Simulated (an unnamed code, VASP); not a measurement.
## TePb in two plane-wave programs

Wanted: the spread between two codes on one cell, functional and k mesh. The cell is taken from a series of runs on this material, whose earlier steps may have relaxed or scaled it; both programs get it as it stands.

Main program and level: unnamed code; plane waves, with VASP 6.6.1 beside it; single point at LDA.

## 1. The starting structure

Symmetry: Fm-3m, No. 225, cubic system. Conventional cell: a = 6.462 Å, b = 6.462 Å, c = 6.462 Å, α = 90.00°, β = 90.00°, γ = 90.00°. Nearest to Pb lie 6 Te at 3.23 Å. Nearest to Te lie 6 Pb at 3.23 Å. Farther neighbours and most contacts between anions are not listed.

Structure file:

```cif
data_structure
_symmetry_space_group_name_H-M 'P 1'
_symmetry_Int_Tables_number 1
_cell_length_a 4.5693
_cell_length_b 4.5693
_cell_length_c 6.4620
_cell_angle_alpha 90.000
_cell_angle_beta 90.000
_cell_angle_gamma 90.000
_cell_volume 134.92
loop_
_atom_site_label
_atom_site_type_symbol
_atom_site_fract_x
_atom_site_fract_y
_atom_site_fract_z
_atom_site_occupancy
Pb1 Pb 0.00000 0.00000 0.00000 1
Pb2 Pb 0.50000 0.50000 0.50000 1
Te3 Te 0.50000 0.50000 0.00000 1
Te4 Te 0.00000 0.00000 0.50000 1
```

## 2. VASP: single point, LDA

A single point gives forces, pressure and levels at one fixed geometry, so differences don't come from the geometry; what else differs is listed under the comparison.

Lines of VASP's logs that name or quote its potential files are left out.

INCAR reads:

```
SYSTEM = TePb
PREC = Accurate
ENCUT = 400
EDIFF = 1E-06
NELM = 100
ISMEAR = -1
SIGMA = 0.02
LREAL = .FALSE.
ALGO = Normal
GGA = CA
NBANDS = 26
LORBIT = 11
LWAVE = .FALSE.
LCHARG = .FALSE.
KPAR = 4
ISIF = 2
```

POSCAR reads:

```
TePb
1.0
    4.5693240200      0.0000000000      0.0000000000
    0.0000000000      4.5693240200      0.0000000000
    0.0000000000      0.0000000000      6.4620000000
Pb Te
2 2
Direct
    0.0000000000      0.0000000000      0.0000000000
    0.5000000000      0.5000000000      0.5000000000
    0.5000000000      0.5000000000      0.0000000000
    0.0000000000      0.0000000000      0.5000000000
```

KPOINTS reads:

```
Automatic mesh
0
Gamma
8 8 6
0 0 0
```

The projector-augmented-wave data sets are Pb_d and Te (LDA family, release 64).

The run is started by

```console
mpirun -np 4 vasp_std
```

Numbers of over 12 decimals in the logs are rounded to 6 here.

The program printed:

```text
[banner, memory and clock lines left out]
running    4 mpi-ranks, on    1 nodes
 distrk:  each k-point on    1 cores,    4 groups
 distr:  one band on    1 cores,    1 groups

 POSCAR found type information on POSCAR PbTe
 POSCAR found :  2 types and       4 ions
 LDA part: xc-table for (Slater(with rela. corr.)+CA(PZ))
 , standard interpolation
 POSCAR, INCAR and KPOINTS ok, starting setup
 FFT: planning ... GRIDC
 FFT: planning ... GRID_SOFT
 FFT: planning ... GRID
 WAVECAR not read
 entering main loop
       N       E                     dE             d eps       ncg     rms          rms(c)
DAV:   1     0.349924038621E+03    0.34992E+03   -0.15484E+04  3120   0.125E+03
DAV:   2     0.162923755966E+02   -0.33363E+03   -0.32745E+03  3244   0.361E+02
DAV:   3    -0.164531545505E+02   -0.32746E+02   -0.32240E+02  4024   0.133E+02
DAV:   4    -0.177354224988E+02   -0.12823E+01   -0.12795E+01  3944   0.304E+01
DAV:   5    -0.177828889674E+02   -0.47466E-01   -0.47461E-01  4312   0.523E+00    0.472E+00
DAV:   6    -0.175405628802E+02    0.24233E+00   -0.56424E-01  3918   0.478E+00    0.307E+00
DAV:   7    -0.175274232891E+02    0.13140E-01   -0.19177E-01  4380   0.189E+00    0.109E+00
DAV:   8    -0.175249483069E+02    0.24750E-02   -0.23029E-02  3704   0.114E+00    0.365E-01
DAV:   9    -0.175250091387E+02   -0.60832E-04   -0.16776E-03  3844   0.274E-01    0.625E-02
DAV:  10    -0.175249656493E+02    0.43489E-04   -0.18557E-04  4244   0.945E-02    0.375E-02
DAV:  11    -0.175249701955E+02   -0.45462E-05   -0.13613E-04  4050   0.691E-02    0.345E-02
DAV:  12    -0.175249668082E+02    0.33873E-05   -0.17363E-05  3136   0.230E-02    0.176E-02
DAV:  13    -0.175249668511E+02   -0.42859E-07   -0.12620E-06  2094   0.612E-03
   1 F= -.17524967E+02 E0= -.17524967E+02  d E =-.175859E-08
```

Parts of OUTCAR (step 2):

```text
ion  position               nearest neighbor table
   1  0.000  0.000  0.000-   3 3.23   3 3.23   3 3.23   3 3.23   4 3.23   4 3.23
   2  0.500  0.500  0.500-   4 3.23   4 3.23   4 3.23   4 3.23   3 3.23   3 3.23
   3  0.500  0.500  0.000-   1 3.23   1 3.23   1 3.23   1 3.23   2 3.23   2 3.23
   4  0.000  0.000  0.500-   2 3.23   2 3.23   2 3.23   2 3.23   1 3.23   1 3.23

  LATTYP: Found a simple tetragonal cell.
 ALAT       =     4.5693240200
 C/A-ratio  =     1.4142135624

 Subroutine GETGRP returns: Found 16 space group operations
 (whereof 16 operations were pure point group operations)

The static configuration has the point symmetry D_4h.

 Found     60 irreducible k-points:

   k-points           NKPTS =     60   k-points in BZ     NKDIM =     60   number of bands    NBANDS=     26

   dimension x,y,z NGX =    30 NGY =   30 NGZ =   42
   dimension x,y,z NGXF=    60 NGYF=   60 NGZF=   84

   ENCUT  =  400.0 eV  29.40 Ry    5.42 a.u.   7.45  7.45 10.54*2*pi/ulx,y,z

   NELECT =      40.0000    total number of electrons

 k-points in reciprocal lattice and weights: Automatic mesh
   0.00000000  0.00000000  0.00000000       0.003
   0.12500000  0.00000000  0.00000000       0.010
   0.25000000  0.00000000  0.00000000       0.010
   0.37500000  0.00000000  0.00000000       0.010
   0.50000000  0.00000000  0.00000000       0.005
   0.12500000  0.12500000  0.00000000       0.010
   0.25000000  0.12500000  0.00000000       0.021
   0.37500000  0.12500000  0.00000000       0.021
   0.50000000  0.12500000  0.00000000       0.010
[...]
0.50000000  0.37500000  0.50000000       0.010
   0.50000000  0.50000000  0.50000000       0.003

 average (electrostatic) potential at core
       1 -91.7488       2 -91.7488       3 -89.1622       4 -89.1622

 E-fermi :   5.7301

 k-point     1 :       0.0000    0.0000    0.0000
  band No.  band energies     occupation
    ...
     16       2.6061      2.00000
     17       2.6061      2.00000
     18       4.0701      2.00000
     19       4.0701      2.00000
     20       4.0704      2.00000
     21       8.6654      0.00000
     22       9.4029      0.00000
     23       9.4029      0.00000
     24       9.4030      0.00000
     25      10.8007      0.00000
    ...

 k-point     2 :       0.1250    0.0000    0.0000
  band No.  band energies     occupation
    ...
     16       2.7350      2.00000
     17       2.8093      2.00000
     18       3.9275      2.00000
     19       4.1795      2.00000
     20       4.3167      2.00000
     21       8.6848      0.00000
     22       8.8110      0.00000
     23       8.9725      0.00000
     24       9.3902      0.00000
     25      10.2521      0.00000
    ...

 k-point     3 :       0.2500    0.0000    0.0000
  band No.  band energies     occupation
    ...
     16       3.1105      2.00000
     17       3.3154      2.00000
     18       3.5231      2.00000
     19       4.4616      2.00000
     20       4.8690      2.00000
     21       7.4869      0.00000
     22       7.7453      0.00000
     23       8.9276      0.00000
     24       9.1365      0.00000
     25       9.4002      0.00000
    ...

  Total       -1.3946612     -1.3946612     -1.4224148      0.0000000     -0.0000000     -0.0000000
  in kB      -16.5618344    -16.5618344    -16.8914124      0.0000000     -0.0000000     -0.0000000
  external PRESSURE =     -16.6716937 kB  Pullay stress =       0.0000000 kB

  energy-cutoff  :      400.00
  volume of cell :      134.92
      direct lattice vectors                 reciprocal lattice vectors
     4.569324020  0.000000000  0.000000000     0.218850752  0.000000000  0.000000000
     0.000000000  4.569324020  0.000000000     0.000000000  0.218850752  0.000000000
     0.000000000  0.000000000  6.462000000     0.000000000  0.000000000  0.154750851

 POSITION                                       TOTAL-FORCE (eV/Angst)
 -----------------------------------------------------------------------------------
      0.00000      0.00000      0.00000         0.000000      0.000000     -0.000000
      2.28466      2.28466      3.23100        -0.000000     -0.000000      0.000000
      2.28466      2.28466      0.00000         0.000000      0.000000     -0.000000
      0.00000      0.00000      3.23100         0.000000      0.000000     -0.000000
 -----------------------------------------------------------------------------------
    total drift:                                0.000000      0.000000      0.000000

  FREE ENERGIE OF THE ION-ELECTRON SYSTEM (eV)
  ---------------------------------------------------
  free  energy   TOTEN  =       -17.5249668511 eV

  energy  without entropy=      -17.5249668493  energy(sigma->0) =      -17.52496685

 total charge
# of ion       s       p       d       tot
------------------------------------------
    1        1.456   0.596   9.828  11.880
    2        1.456   0.596   9.828  11.880
    3        1.382   1.995   0.019   3.396
    4        1.382   1.995   0.019   3.396
--------------------------------------------------
tot          5.677   5.181  19.694  30.552

[... 3 further parts left out ...]
```

The run ends at a pressure of -1.67 GPa.

## 3. The unnamed code: single point, LDA

The unnamed code runs on its default PAW (the set named soft_2) files.

The same cell, functional (in two slightly different forms), mesh and smearing now go to the unnamed code, which takes its cutoff from its data sets.

input.yaml reads:

```yaml
crystal:
  lattice:
    - [4.56932402, 0.0, 0.0]
    - [0.0, 4.56932402, 0.0]
    - [0.0, 0.0, 6.462]
  atoms:
    - { symbol: Pb, position: [0.0, 0.0, 0.0] }
    - { symbol: Te, position: [0.5, 0.5, 0.0] }
    - { symbol: Pb, position: [0.5, 0.5, 0.5] }
    - { symbol: Te, position: [0.0, 0.0, 0.5] }
kpoints:
  mp_grid: { grid: [8, 8, 6] }
scf:
  occupations: { method: fermi_dirac, width: 0.02 }
  n_extra_bands: 9
hamiltonian:
  xc: lda
  pseudopotentials: { kind: paw }
output:
  forces: true
  stress: true
  write_potential: true
  volumetric_format: []
  dos:
    projected: true
    de: 0.05
    e_range: [-30, 12]
    nscf_kmesh: { grid: [10, 10, 8] }
```

The run is started by

```console
dft run input.yaml --threads 4 --pin off --max-ram 10240MiB --backend cpu --events-out ev --progress --plain --runs-dir out
```

The program printed:

```text
scf.n_extra_bands = 9 over 30 filled bands (N_el = 60.0): the run solves 39 bands
Engine: dft, x86_64-unknown-linux-gnu
Pseudopotentials: kind: paw
Pseudopotential: Pb, paw, valence charge 14, recommended cutoff 420 eV (normal), Pb.paw
Pseudopotential: Te, paw, valence charge 16, recommended cutoff 420 eV (normal), Te.paw
Functional definition: SPW92
  exchange = slater_x
  correlation = pw_c
Crystal: 4 atoms, lattice volume = 134.918 Å³
Basis set: ecut = 420 eV, 2661 PW (Γ)
Bands: 39, of which v1, the nominal top of the filled ones, is band 30 counted from 1 (29 counted from 0)
Symmetry: 32 space group operations
Space group: Fm-3m (ITA 225), of the structure as read, at distance tolerance 5.1e-5 Å
k-points: 60 of 384
Non-local potential: Pb, projectors of the file, l = 0: 2, l = 1: 2, l = 2: 2, l = 3: 2
Non-local potential: Te, projectors of the file, l = 0: 2, l = 1: 2, l = 2: 2, l = 3: 2
PAW form: soft (Blöchl's): semilocal exchange-correlation on the pseudo side does not see the compensation charge
PAW frozen core: Pb, regenerated for the run's functional, and the local potential with it (the file was generated under x = pbe(κ = 0.804, μ = 0.219515), c = pbe(β = 0.066725))
PAW frozen core: Te, regenerated for the run's functional, and the local potential with it (the file was generated under x = pbe(κ = 0.804, μ = 0.219515), c = pbe(β = 0.066725))
PAW one-centre angular grid: Pb, 590 points (default); XC on 64 Gauss nodes
PAW one-centre angular grid: Te, 590 points (default); XC on 64 Gauss nodes
Initial density: superposition of atomic densities (neutral atoms: chi_scale 0, normalization atom), corrected by the library's trained network
Initial wavefunctions: pseudopotential atomic-orbital guess
Functional: x = slater, c = lda
SCF iter   1: F=—  HF=-36860.518438 eV  |F-HF|=—  |Δ(HF+E_count)|=         —  Δρ=4.25e-3  dr2=1.41e-2  ethr=1.77e-3  ⟨swp⟩=8.8  Hψ=11306  notcnv=0  defer=3
preconditioner: auto → Resta (q_TF=auto, 2.384 Å⁻¹)  ε∞=2.8  [insulator: Δε(μ)=0.638 eV  Ē_g=15.034 eV  σ=0.020 eV  W_gap=1.00  n_scr=36 (ndim 8)  ℏωp=20.2 eV  f_vac=0.014  D(μ)=0.00/eV (n_scr^D=0)  ε∞_Penn≈2.8]
SCF iter   2: F=—  HF=-36860.510605 eV  |F-HF|=—  |Δ(HF+E_count)|=   7.83e-3  Δρ=2.13e-3  dr2=3.16e-3  ethr=2.35e-5  ⟨swp⟩=2.6  Hψ=4585  notcnv=0  defer=147
SCF iter   3: F=—  HF=-36860.509815 eV  |F-HF|=—  |Δ(HF+E_count)|=   7.90e-4  Δρ=3.09e-4  dr2=1.36e-4  ethr=5.27e-6  ⟨swp⟩=3.0  Hψ=4535  notcnv=0  defer=147
SCF iter   4: F=—  HF=-36860.509782 eV  |F-HF|=—  |Δ(HF+E_count)|=   3.25e-5  Δρ=1.09e-4  dr2=1.01e-5  ethr=2.27e-7  ⟨swp⟩=2.0  Hψ=3393  notcnv=0  defer=147
SCF iter   5: F=—  HF=-36860.509773 eV  |F-HF|=—  |Δ(HF+E_count)|=   9.05e-6  Δρ=4.04e-5  dr2=1.39e-6  ethr=1.69e-8  ⟨swp⟩=2.1  Hψ=3046  notcnv=0  defer=147
SCF iter   6: F=-36860.509773 eV  HF=-36860.509773 eV  |F-HF|=5.93e-9  |Δ(HF+E_count)|=   1.29e-8  Δρ=8.23e-6  dr2=5.47e-8  ethr=1.67e-10  ⟨swp⟩=14.2  Hψ=17895  notcnv=0
SCF 1 converged in 6 iterations: F = -36860.509773 eV  dr2 = 5.47e-8
  greatest PAW one-centre occupation: 0.999 electrons in one spin orbital (limit 2), on the Te atom at site 3 (counted from 0), in its partial waves of l = 2
NSCF: frozen V_eff on 105 k-points
SCF converged after 6 iterations
Free energy (F): -36860.509773 eV
Harris-Foulkes:  -36860.509773 eV  (|F-HF|=5.93e-9)
Internal energy: -36860.509773 eV  (E = F + TS)
E sigma→0 (E₀):  -36860.509773 eV
Fermi energy:    8.666357 eV
--- Per-component energies (eV) ---
  E_band       = -650.139657
  E_kinetic    = 939.797721
  E_local      = -4793.005466  (includes V_loc(G=0)·N_el)
  E_nonlocal   = 98.743606
  E_hartree    = 2507.825569
  E_xc         = -686.700931
  E_vxc        = -477.504467  (∫ρ·V_xc dr)
  E_paw        = -29222.533515  (= ΣΔE_a)
  E_vpaw       = -1433.826032  (= ΣTr[D̂ρ^β])
  E_aug_tail   = -0.000324  (compensation charges beyond the density's cutoff)
  E_ewald      = -5705.838329
  E_core_change = 1.201895  (= ΣΔE_core)
  E_smearing   = -0.000000  (= −TS)
  E_closure    = 0.000000  (closes the sum)
  Σ components = -36860.509773   (vs F -36860.509773, Δ=0.00e0)
--- Forces (eV/Å), atoms counted from 1 ---
  atom   1  Pb     0.00000000    -0.00000000     0.00000000
  atom   2  Te     0.00000000     0.00000000     0.00000000
  atom   3  Pb     0.00000000     0.00000000     0.00000000
  atom   4  Te     0.00000000     0.00000000    -0.00000000
  max |Σ_I F_I| component: 6.99e-29 eV/Å
--- Stress (GPa, compression-positive) ---
       -1.698146       0.000000       0.000000
       -0.000000      -1.698146       0.000000
        0.000000       0.000000      -1.728902
  P = ⅓ Tr σ = -1.7084 GPa (-17.084 kbar)
--- Band table (eV; the first three rows and the last of 60) ---
  k-point 0: bands = [... 26 lower, 5.5640, 7.0243, 7.0243, 7.0246, 11.6465, 12.3505, 12.3505, 12.3506, ... 5 higher]
  k-point 1: bands = [... 26 lower, 5.6441, 6.9019, 6.9019, 7.4400, 11.2961, 11.7325, 12.3577, 12.3577, ... 5 higher]
  k-point 2: bands = [... 26 lower, 5.8727, 6.5912, 6.5912, 8.0261, 10.0265, 11.9902, 12.4821, 12.4821, ... 5 higher]
  k-point 59: bands = [... 26 lower, 4.5733, 4.5733, 8.0147, 8.0147, 9.9493, 9.9493, 13.5445, 13.5445, ... 5 higher]
```

Elapsed: 8.8 s, on 4 threads of Intel Xeon Platinum 8259CL at 2.50GHz (Skylake/Cascade Lake), shared host; peak memory 0.61 GiB.

## 4. Side by side

Known differences besides the PAW data sets themselves: the two LDA forms differ slightly; the data sets hold 60 valence electrons in the unnamed code (default PAW (the set named soft_2) files) and 40 in VASP; the cutoff is 420 eV in the unnamed code and 400 eV in VASP; the unnamed code makes its cores anew for this functional, VASP keeps those of its LDA data sets. Total energies have different zeros and are not compared.

Both answers:

```tsv
quantity	unnamed code	VASP	difference
pressure (GPa)	-1.71	-1.67	-0.04
gap on the k mesh (eV)	0.651	0.636	+0.015
```

## 5. Results

```json
{
  "difference in gap on the k mesh (single point, LDA)": "0.015 eV"
}
```

What this shows: The difference in gap on the k mesh is 0.015 eV (single point, LDA), within the 0.08 eV picked in this series as the mark of a large difference. Differences of this kind measure data sets and numerical settings, not the functional's error against experiment.

[Lines on the potential files, build, host, timing and source positions are cut from VASP's logs without a mark.]

[Logs are printed without paths, hosts, clocks, repeated set-up lines and the standing remarks that a program may print on its own settings, such as how far it seeks lower states.]

[Hosts, paths, dates, database ids (printed as entryN), source tags and the programs' standing remarks are cut or masked in the printed files.]
